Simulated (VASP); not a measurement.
Here is a VASP 6.6.1 calculation.

INCAR

```
SYSTEM = SrAlSi
ALGO     = Normal         ! electronic algorithm
DIPOL    = 0.5 0.5 0.500
EDIFF    = 1E-7           ! SCF threshold, eV
ENCUT    = 520            ! plane-wave cutoff, eV
GGA      = PE             ! functional
IDIPOL   = 3            
ISIF     = 2              ! what is computed and relaxed
ISMEAR   = -1             ! smearing method
LASPH    = .True.         ! aspherical terms in the spheres
LCHARG   = .False.        ! write CHGCAR
LDIPOL   = .True.       
LREAL    = .False.        ! projectors in reciprocal space
LWAVE    = .False.        ! write WAVECAR
NBANDS   = 36             ! bands
NELM     = 80             ! most SCF steps
PREC     = Accurate       ! precision mode
SIGMA    = 0.05           ! smearing width, eV
```

KPOINTS

```
k-points
0
Gamma
  6 6 1
  0 0 0
```

Contents of POSCAR:

```
SrAlSi
1.0
    4.2497802178      0.0000000000      0.0000000000
    0.0000000000      4.7794960900      0.0000000000
    0.0000000000      0.0000000000     24.8144469864
Al Sr Si
3 3 3
Direct
    0.0000000050      0.5000000000      0.3022432861
    0.5000000050      0.5000000000      0.4505608219
    0.0000000050      0.5000000000      0.5988783577
    0.5000000000      0.0000000000      0.3516824642
    0.0000000000      0.0000000000      0.5000000000
    0.5000000000      0.0000000000      0.6483175358
    0.9999999950      0.5000000000      0.4011216423
    0.4999999950      0.5000000000      0.5494391781
    0.9999999950      0.5000000000      0.6977567139
```

Potentials or basis: VASP PAW PBE potentials, release 64 (Al, Sr_sv, Si).

Run with:

```sh
$ cat potpaw_PBE.64/Al/POTCAR potpaw_PBE.64/Sr_sv/POTCAR potpaw_PBE.64/Si/POTCAR > POTCAR
$ mpirun -np 1 vasp_std > vasp.out
```

What does it give for the largest force?

0.723 eV/Å.

What does it give for the band gap on the k mesh?

None (metal or under the smearing width).

Forces in eV/Å, atoms in the order of the input:
```
Al   0.000  0.000 -0.434
Al   0.000  0.000  0.255
Al   0.000  0.000  0.537
Sr   0.000  0.000 -0.346
Sr   0.000  0.000 -0.039
Sr   0.000  0.000  0.723
Si   0.000  0.000  0.080
Si   0.000  0.000 -0.374
Si   0.000  0.000 -0.403
```

Cost: the PBE single point behind this (9 atoms in its input) took 6.9 min on one MPI rank of Intel Xeon Platinum 8488C (Sapphire Rapids). The host was shared with other jobs.
